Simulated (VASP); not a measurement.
## VASP 6.6.1 run: KCaCl₃

INCAR

```
LREAL = .FALSE.
LWAVE = .FALSE.
SIGMA = 0.02
GGA = XX
ISMEAR = -1
NSW = 0
ISIF = 2
PREC = Accurate
IBRION = -1
LCHARG = .FALSE.
EDIFF = 1E-7
LASPH = .TRUE.
ENCUT = 520
NBANDS = 28
NELM = 82
```

KPOINTS

```
KPOINTS created by Atomic Simulation Environment
0
Gamma
6 6 6
0 0 0
```

POSCAR

```
K  Ca Cl
 1.0000000000000000
     5.3493812211829743    0.0000000000000000    0.0000000000000000
     0.0000000000000000    5.3493812211829743   -0.0000000000000000
     0.0000000000000000    0.0000000000000000    5.3493812211829743
 K   Ca  Cl
   1   1   3
Cartesian
 -0.0000000000000000  0.0000000000000000  0.0000000000000000
  2.6746906105914872  2.6746906105914872  2.6746906105914872
  0.0000000000000000  2.6746906105914872  2.6746906105914872
  2.6746906105914872  0.0000000000000000  2.6746906105914872
  2.6746906105914872  2.6746906105914872 -0.0000000000000000
```

The recommended PBE PAW datasets give the neutral cell 40 valence electrons.

Command

```
mpirun -np 1 vasp_std
```

Standard output (part)

```
POSCAR found type information on POSCAR K CaCl
 POSCAR found :  3 types and       5 ions
|     EEEEEEE  RRRRRR   RRRRRR   OOOOOOO  RRRRRR      ###     ###     ###     |
|     E        R     R  R     R  O     O  R     R     ###     ###     ###     |
|     E        R     R  R     R  O     O  R     R     ###     ###     ###     |
|     EEEEE    RRRRRR   RRRRRR   O     O  RRRRRR       #       #       #      |
|     E        R    R   R    R   O     O  R    R      ###     ###     ###     |
|     EEEEEEE  R     R  R     R  OOOOOOO  R     R     ###     ###     ###     |
|     Error: One of the selected functionals does not exist.                  |
|       ---->  I REFUSE TO CONTINUE WITH THIS SICK JOB ... BYE!!! <----       |
```

VASP stopped before the first electronic step.

Problem. What is wrong with this input?

Solution. Unknown functional word. VASP stopped before the first electronic step.

Timing: the VASP run behind this (5 atoms in its input) lasted 0.9 s of wall time on one MPI rank of Intel Xeon Platinum 8488C. The host was shared with other jobs.
